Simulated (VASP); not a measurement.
# LuSi2Rh2 (I4/mmm) in VASP: a series of runs

LuSi2Rh2 is run at these levels: PBEsol; tasks: electric field gradients.

Program: VASP 6.6.1. These are calculated values, not measurements. Logs are shortened: lines on timing, memory, paths and dates and some standing lists are left out, and cuts for length are marked.

**1. The cell of the first run**

Symmetry: I4/mmm, No. 139, tetragonal system. Conventional cell: a = 4.005 Å, b = 4.005 Å, c = 9.851 Å, α = 90.00°, β = 90.00°, γ = 90.00°. Within 4.0 Å of Lu (site symmetry 4/mmm) lie 10 Si at 3.07 to 3.74 Å and 8 Rh at 3.17 Å. Si (site symmetry 4mm) has 1 Si at 2.37 Å and 4 Rh at 2.38 Å and 4 Lu at 3.07 Å within 3.1 Å. Within 3.1 Å of Rh (site symmetry -4m2) lie 4 Si at 2.38 Å and 4 Rh at 2.83 Å.

**2. Electric field gradients, PBEsol**

INCAR

```
PREC     = Accurate       # precision mode
ENCUT    = 520            # plane-wave cutoff, eV
EDIFF    = 1E-8           # SCF threshold, eV
ISMEAR   = -1             # smearing method
SIGMA    = 0.08           # smearing width, eV
LREAL    = F              # projectors in reciprocal space
LASPH    = T              # aspherical terms in the spheres
NELM     = 100            # most SCF steps
ALGO     = Normal         # electronic algorithm
ISIF     = 2              # what is computed and relaxed
LWAVE    = F              # write WAVECAR
LCHARG   = F              # write CHGCAR
GGA      = PS             # functional
LEFG     = T            
NBANDS   = 40             # bands
```

KPOINTS

```
regular mesh
0
Gamma
  11 11 11
```

POSCAR

```
LuSi2Rh2
1.0
   -2.0026521756      2.0026521756      4.9253497503
    2.0026521756     -2.0026521756      4.9253497503
    2.0026521756      2.0026521756     -4.9253497503
Lu Si Rh
1 2 2
Direct
    0.0000000000      0.0000000000      0.0000000000
    0.6203841600      0.6203841600      0.0000000000
    0.3796158400      0.3796158400      0.0000000000
    0.7500000000      0.2500000000      0.5000000000
    0.2500000000      0.7500000000      0.5000000000
```

Potentials or basis: VASP PAW PBE potentials, release 64 (Lu, Si, Rh_pv).

On the command line:

```bash
> cat potpaw_PBE.64/Lu/POTCAR potpaw_PBE.64/Si/POTCAR potpaw_PBE.64/Rh_pv/POTCAR > POTCAR
> mpirun -np 1 vasp_std > vasp.out
```

OUTCAR:

```text
PREC = Accurate
   ENCUT = 520
   EDIFF = 1E-8
   ISMEAR = -1
   LREAL = F
   LASPH = T
   NELM = 100
   ISIF = 2
   GGA = PS

 ion  position               nearest neighbor table
   1  0.000  0.000  0.000-   2 3.07   2 3.07   2 3.07   3 3.07   2 3.07   3 3.07   3 3.07   3 3.07
                             5 3.17   5 3.17   4 3.17   4 3.17   4 3.17   5 3.17   5 3.17   4 3.17
   2  0.620  0.620  0.000-   3 2.37   4 2.38   5 2.38   4 2.38   5 2.38   1 3.07   1 3.07   1 3.07
                             1 3.07
   3  0.380  0.380  0.000-   2 2.37   4 2.38   5 2.38   5 2.38   4 2.38   1 3.07   1 3.07   1 3.07
                             1 3.07
   4  0.750  0.250  0.500-   3 2.38   2 2.38   3 2.38   2 2.38   5 2.83   5 2.83   5 2.83   5 2.83
                             1 3.17   1 3.17   1 3.17   1 3.17
   5  0.250  0.750  0.500-   3 2.38   2 2.38   3 2.38   2 2.38   4 2.83   4 2.83   4 2.83   4 2.83
                             1 3.17   1 3.17   1 3.17   1 3.17

  LATTYP: Found a body centered tetragonal cell.
 ALAT       =     4.0053043512
 C/A-ratio  =     2.4594134769

  Lattice vectors:

 A1 = (  -2.0026521756,   2.0026521756,   4.9253497503)
 A2 = (   2.0026521756,  -2.0026521756,   4.9253497503)
 A3 = (   2.0026521756,   2.0026521756,  -4.9253497503)

Analysis of symmetry for initial positions (statically):
=====================================================================
 Subroutine PRICEL returns:
 Original cell was already a primitive cell.

 Routine SETGRP: Setting up the symmetry group for a
 body centered tetragonal supercell.

 Subroutine GETGRP returns: Found 16 space group operations
 (whereof 16 operations were pure point group operations)
 out of a pool of 16 trial point group operations.

The static configuration has the point symmetry D_4h.

Analysis of symmetry for dynamics (positions and initial velocities):
=====================================================================
 Subroutine PRICEL returns:
 Original cell was already a primitive cell.

 Routine SETGRP: Setting up the symmetry group for a
 body centered tetragonal supercell.

 Subroutine GETGRP returns: Found 16 space group operations
 (whereof 16 operations were pure point group operations)
 out of a pool of 16 trial point group operations.

The dynamic configuration has the point symmetry D_4h.

 Subroutine INISYM returns: Found 16 space group operations
[... 149 lines left out ...]

 E-fermi :   8.6099     XC(G=0): -12.4345

 val. band max:        8.5956998175   @ k =  -0.2727   0.2727   0.2727
 cond. band min:       8.6133104345   @ k =  -0.0909   0.2727   0.0909
 fundamental gap:      0.0176106170
 Fermi energy:         8.6098600715

 k-point     1 :       0.0000    0.0000    0.0000
  band No.  band energies     occupation
      1     -47.5636      2.00000
      2     -38.2595      2.00000
      3     -38.2595      2.00000
      4     -38.0578      2.00000
      5     -38.0417      2.00000
      6     -38.0417      2.00000
[... 1021 lines left out ...]
     39      14.4908      0.00000
     40      15.0485      0.00000

 [... further k-points ...]
[... 5 lines left out ...]
  --------------------------------------------------------------------------------------
  -------------------------------------------------------------------------------------
  Total       -1.0856841     -1.0856841     -0.8114465      0.0000000      0.0000000      0.0000000
  in kB      -22.0143544    -22.0143544    -16.4536531      0.0000000      0.0000000      0.0000000
  external PRESSURE =     -20.1607873 kB  Pullay stress =       0.0000000 kB

 VOLUME and BASIS-vectors are now :
 -----------------------------------------------------------------------------
  energy-cutoff  :      520.00
  volume of cell :       79.01
      direct lattice vectors                 reciprocal lattice vectors
    -2.002652176  2.002652176  4.925349750     0.000000000  0.249668917  0.101515633
     2.002652176 -2.002652176  4.925349750     0.249668917  0.000000000  0.101515633
     2.002652176  2.002652176 -4.925349750     0.249668917  0.249668917  0.000000000

 POSITION                                       TOTAL-FORCE (eV/Angst)
 -----------------------------------------------------------------------------------
      0.00000      0.00000      0.00000         0.000000      0.000000      0.000000
      0.00000      0.00000      6.11122        -0.000000     -0.000000      0.062809
      0.00000      0.00000      3.73948         0.000000      0.000000     -0.062809
     -0.00000      2.00265      2.46267         0.000000      0.000000     -0.000000
      2.00265     -0.00000      2.46267         0.000000      0.000000      0.000000
 -----------------------------------------------------------------------------------
    total drift:                               -0.000000     -0.000000      0.000000

  FREE ENERGIE OF THE ION-ELECTRON SYSTEM (eV)
  ---------------------------------------------------
  free  energy   TOTEN  =       -38.3879726564 eV

  energy  without entropy=      -38.3437932342  energy(sigma->0) =      -38.36588295

 Electric field gradients (V/A^2)
---------------------------------------------------------------------
 ion       V_xx      V_yy      V_zz      V_xy      V_xz      V_yz
---------------------------------------------------------------------
   1      47.542    47.542   -95.084     0.004     0.001     0.001
   2      -0.035    -0.035     0.069     0.000     0.000     0.000
   3      -0.035    -0.035     0.069     0.000     0.000     0.000
   4      -3.501    -3.501     7.002    -0.002    -0.001    -0.001
   5      -3.501    -3.501     7.002    -0.002    -0.001    -0.001
---------------------------------------------------------------------

 Electric field gradients after diagonalization (V/A^2)
 (convention: |V_zz| > |V_xx| > |V_yy|)
----------------------------------------------------------------------
 ion       V_xx      V_yy      V_zz     asymmetry (V_yy - V_xx)/ V_zz
----------------------------------------------------------------------
   1      47.546    47.538   -95.084       0.000
   2      -0.035    -0.034     0.069       0.005
   3      -0.035    -0.034     0.069       0.005
   4      -3.504    -3.499     7.002       0.001
   5      -3.504    -3.499     7.002       0.001
----------------------------------------------------------------------

           NMR quadrupolar parameters

 Cq : quadrupolar parameter    Cq=e*Q*V_zz/h
 eta: asymmetry parameters     (V_yy - V_xx)/ V_zz
 Q  : nuclear electric quadrupole moment in mb (millibarn)
----------------------------------------------------------------------
 ion       Cq(MHz)       eta       Q (mb)
----------------------------------------------------------------------
   1      -0.230       0.000       1.000
   2       0.000       0.005       1.000
   3       0.000       0.005       1.000
   4       0.017       0.001       1.000
   5       0.017       0.001       1.000
----------------------------------------------------------------------
```

OSZICAR:

```text
N       E                     dE             d eps       ncg     rms          rms(c)
DAV:   1     0.532959166952E+03    0.53296E+03   -0.30752E+04 15728   0.439E+03
DAV:   2     0.104826319114E+02   -0.52248E+03   -0.49530E+03 12536   0.781E+02
DAV:   3    -0.373928879588E+02   -0.47876E+02   -0.45328E+02 11064   0.142E+02
DAV:   4    -0.402164610116E+02   -0.28236E+01   -0.27910E+01 14960   0.326E+01
DAV:   5    -0.403455052327E+02   -0.12904E+00   -0.12892E+00 13624   0.528E+00    0.190E+01
DAV:   6    -0.390628047980E+02    0.12827E+01   -0.11732E+01 13224   0.263E+01    0.651E+00
DAV:   7    -0.384886499899E+02    0.57415E+00   -0.29570E+00 15336   0.340E+01    0.472E+00
DAV:   8    -0.383988429680E+02    0.89807E-01   -0.44326E-01 14560   0.581E+00    0.142E+00
DAV:   9    -0.383886077081E+02    0.10235E-01   -0.48015E-02 15992   0.185E+00    0.291E-01
DAV:  10    -0.383885465106E+02    0.61197E-04   -0.11109E-02 13168   0.798E-01    0.229E-01
DAV:  11    -0.383880076032E+02    0.53891E-03   -0.15476E-03 15120   0.329E-01    0.861E-02
DAV:  12    -0.383879748012E+02    0.32802E-04   -0.27721E-04 14136   0.107E-01    0.274E-02
DAV:  13    -0.383879735398E+02    0.12613E-05   -0.16323E-05 15472   0.417E-02    0.755E-03
DAV:  14    -0.383879727888E+02    0.75106E-06   -0.24863E-06 15288   0.264E-02    0.241E-03
DAV:  15    -0.383879726618E+02    0.12698E-06   -0.35564E-07 15088   0.752E-03    0.603E-04
DAV:  16    -0.383879726564E+02    0.53569E-08   -0.45178E-08 12600   0.175E-03
   1 F= -.38387973E+02 E0= -.38365883E+02  d E =-.441794E-01
```

It took 14 min on 1 thread of Intel Xeon Platinum 8488C (Sapphire Rapids), shared host; peak memory 0.54 GiB.

Results:

- Free energy: -38.3880 eV
- Pressure: -2.0 GPa
- Largest force: 0.063 eV/Å

Forces on the atoms (eV/Å):
```
Lu   0.000  0.000  0.000
Si   0.000  0.000  0.063
Si   0.000  0.000 -0.063
Rh   0.000  0.000  0.000
Rh   0.000  0.000  0.000
```

Levels at points of the mesh, in eV from the Fermi level:
| k point | band 30 | band 31 | band 32 | band 33 | band 34 | band 35 |
| --- | --- | --- | --- | --- | --- | --- |
| (0.00, 0.00, 0.00) | -0.80 | -0.80 | -0.45 | 0.05 | 2.17 | 2.17 |

Electric field gradients, principal values (V/Å²):
```
atom   least  middle  greatest (by size)
1 Lu  47.538  47.546             -95.084
2 Si  -0.034  -0.035               0.069
3 Si  -0.034  -0.035               0.069
4 Rh  -3.499  -3.504               7.002
5 Rh  -3.499  -3.504               7.002
```

Caveat: without QUAD_EFG the Cq values of the log hold for a quadrupole moment of 1 mb, not for the nuclei; the PAW data sets were made with another functional, which shifts forces and pressure a little; spin-orbit coupling is left out, which moves the levels of the heavy elements.

**3. Electric field gradients, PBEsol**

INCAR

```
ALGO = Normal
EDIFF = 1E-8
ENCUT = 520
GGA = PS
ISIF = 2
ISMEAR = -1
LASPH = True
LCHARG = False
LEFG = True
LREAL = False
LWAVE = False
NBANDS = 40
NELM = 100
PREC = Accurate
SIGMA = 0.08
```

KPOINTS

```
k-points
0
Gamma
  11 11 11
```

POSCAR is that of step 2.

Potentials or basis: VASP PAW PBE potentials, release 64 (Lu, Si, Rh_pv).

On the command line:

```bash
> cat potpaw_PBE.64/Lu/POTCAR potpaw_PBE.64/Si/POTCAR potpaw_PBE.64/Rh_pv/POTCAR > POTCAR
> mpirun -np 1 vasp_std > vasp.out
```

OUTCAR:

```text
EDIFF = 1E-8
   ENCUT = 520
   GGA = PS
   ISIF = 2
   ISMEAR = -1
   LASPH = True
   LREAL = False
   NELM = 100
   PREC = Accurate

 ion  position               nearest neighbor table
   1  0.000  0.000  0.000-   2 3.07   2 3.07   2 3.07   3 3.07   2 3.07   3 3.07   3 3.07   3 3.07
                             5 3.17   5 3.17   4 3.17   4 3.17   4 3.17   5 3.17   5 3.17   4 3.17
   2  0.620  0.620  0.000-   3 2.37   4 2.38   5 2.38   4 2.38   5 2.38   1 3.07   1 3.07   1 3.07
                             1 3.07
   3  0.380  0.380  0.000-   2 2.37   4 2.38   5 2.38   5 2.38   4 2.38   1 3.07   1 3.07   1 3.07
                             1 3.07
   4  0.750  0.250  0.500-   3 2.38   2 2.38   3 2.38   2 2.38   5 2.83   5 2.83   5 2.83   5 2.83
                             1 3.17   1 3.17   1 3.17   1 3.17
   5  0.250  0.750  0.500-   3 2.38   2 2.38   3 2.38   2 2.38   4 2.83   4 2.83   4 2.83   4 2.83
                             1 3.17   1 3.17   1 3.17   1 3.17

  LATTYP: Found a body centered tetragonal cell.
[... 1273 lines left out ...]
---------------------------------------------------------------------

 Electric field gradients after diagonalization (V/A^2)
 (convention: |V_zz| > |V_xx| > |V_yy|)
----------------------------------------------------------------------
 ion       V_xx      V_yy      V_zz     asymmetry (V_yy - V_xx)/ V_zz
----------------------------------------------------------------------
   1      47.546    47.538   -95.084       0.000
   2      -0.035    -0.034     0.069       0.005
   3      -0.035    -0.034     0.069       0.005
   4      -3.504    -3.499     7.002       0.001
   5      -3.504    -3.499     7.002       0.001
----------------------------------------------------------------------

           NMR quadrupolar parameters

 Cq : quadrupolar parameter    Cq=e*Q*V_zz/h
 eta: asymmetry parameters     (V_yy - V_xx)/ V_zz
 Q  : nuclear electric quadrupole moment in mb (millibarn)
----------------------------------------------------------------------
 ion       Cq(MHz)       eta       Q (mb)
----------------------------------------------------------------------
   1      -0.230       0.000       1.000
   2       0.000       0.005       1.000
   3       0.000       0.005       1.000
   4       0.017       0.001       1.000
   5       0.017       0.001       1.000
----------------------------------------------------------------------
```

stdout:

```text
POSCAR found type information on POSCAR LuSiRh
 POSCAR found :  3 types and       5 ions
 scaLAPACK will be used
 -----------------------------------------------------------------------------
|                                                                             |
|                                                                             |
|     You enforced a specific xc type in the INCAR file but a different       |
|     I HOPE YOU KNOW WHAT YOU ARE DOING!                                     |
|                                                                             |
 -----------------------------------------------------------------------------

 LDA part: xc-table for (Slater+PW92), standard interpolation
 POSCAR, INCAR and KPOINTS ok, starting setup
 FFT: planning ... GRIDC
 FFT: planning ... GRID_SOFT
 FFT: planning ... GRID
 WAVECAR not read
 entering main loop
ion   1

ion   2

ion   3

ion   4

ion   5
```

It took 13 min on 1 thread of Intel Xeon Platinum 8488C (Sapphire Rapids), shared host; peak memory 0.54 GiB.

What came out:

- Free energy: -38.3880 eV
- Pressure: -2.0 GPa
- Largest force: 0.063 eV/Å

Forces in eV/Å, atoms in the order of the input:
```
Lu   0.000  0.000  0.000
Si   0.000  0.000  0.063
Si   0.000  0.000 -0.063
Rh   0.000  0.000  0.000
Rh   0.000  0.000  0.000
```

Electric field gradients, principal values (V/Å²):
```
atom   least  middle  greatest (by size)
1 Lu  47.538  47.546             -95.084
2 Si  -0.034  -0.035               0.069
3 Si  -0.034  -0.035               0.069
4 Rh  -3.499  -3.504               7.002
5 Rh  -3.499  -3.504               7.002
```

Caveat: without QUAD_EFG the Cq values of the log hold for a quadrupole moment of 1 mb, not for the nuclei; the PAW data sets were made with another functional, which shifts forces and pressure a little; spin-orbit coupling is left out, which moves the levels of the heavy elements.

[end of part 1 of 2]
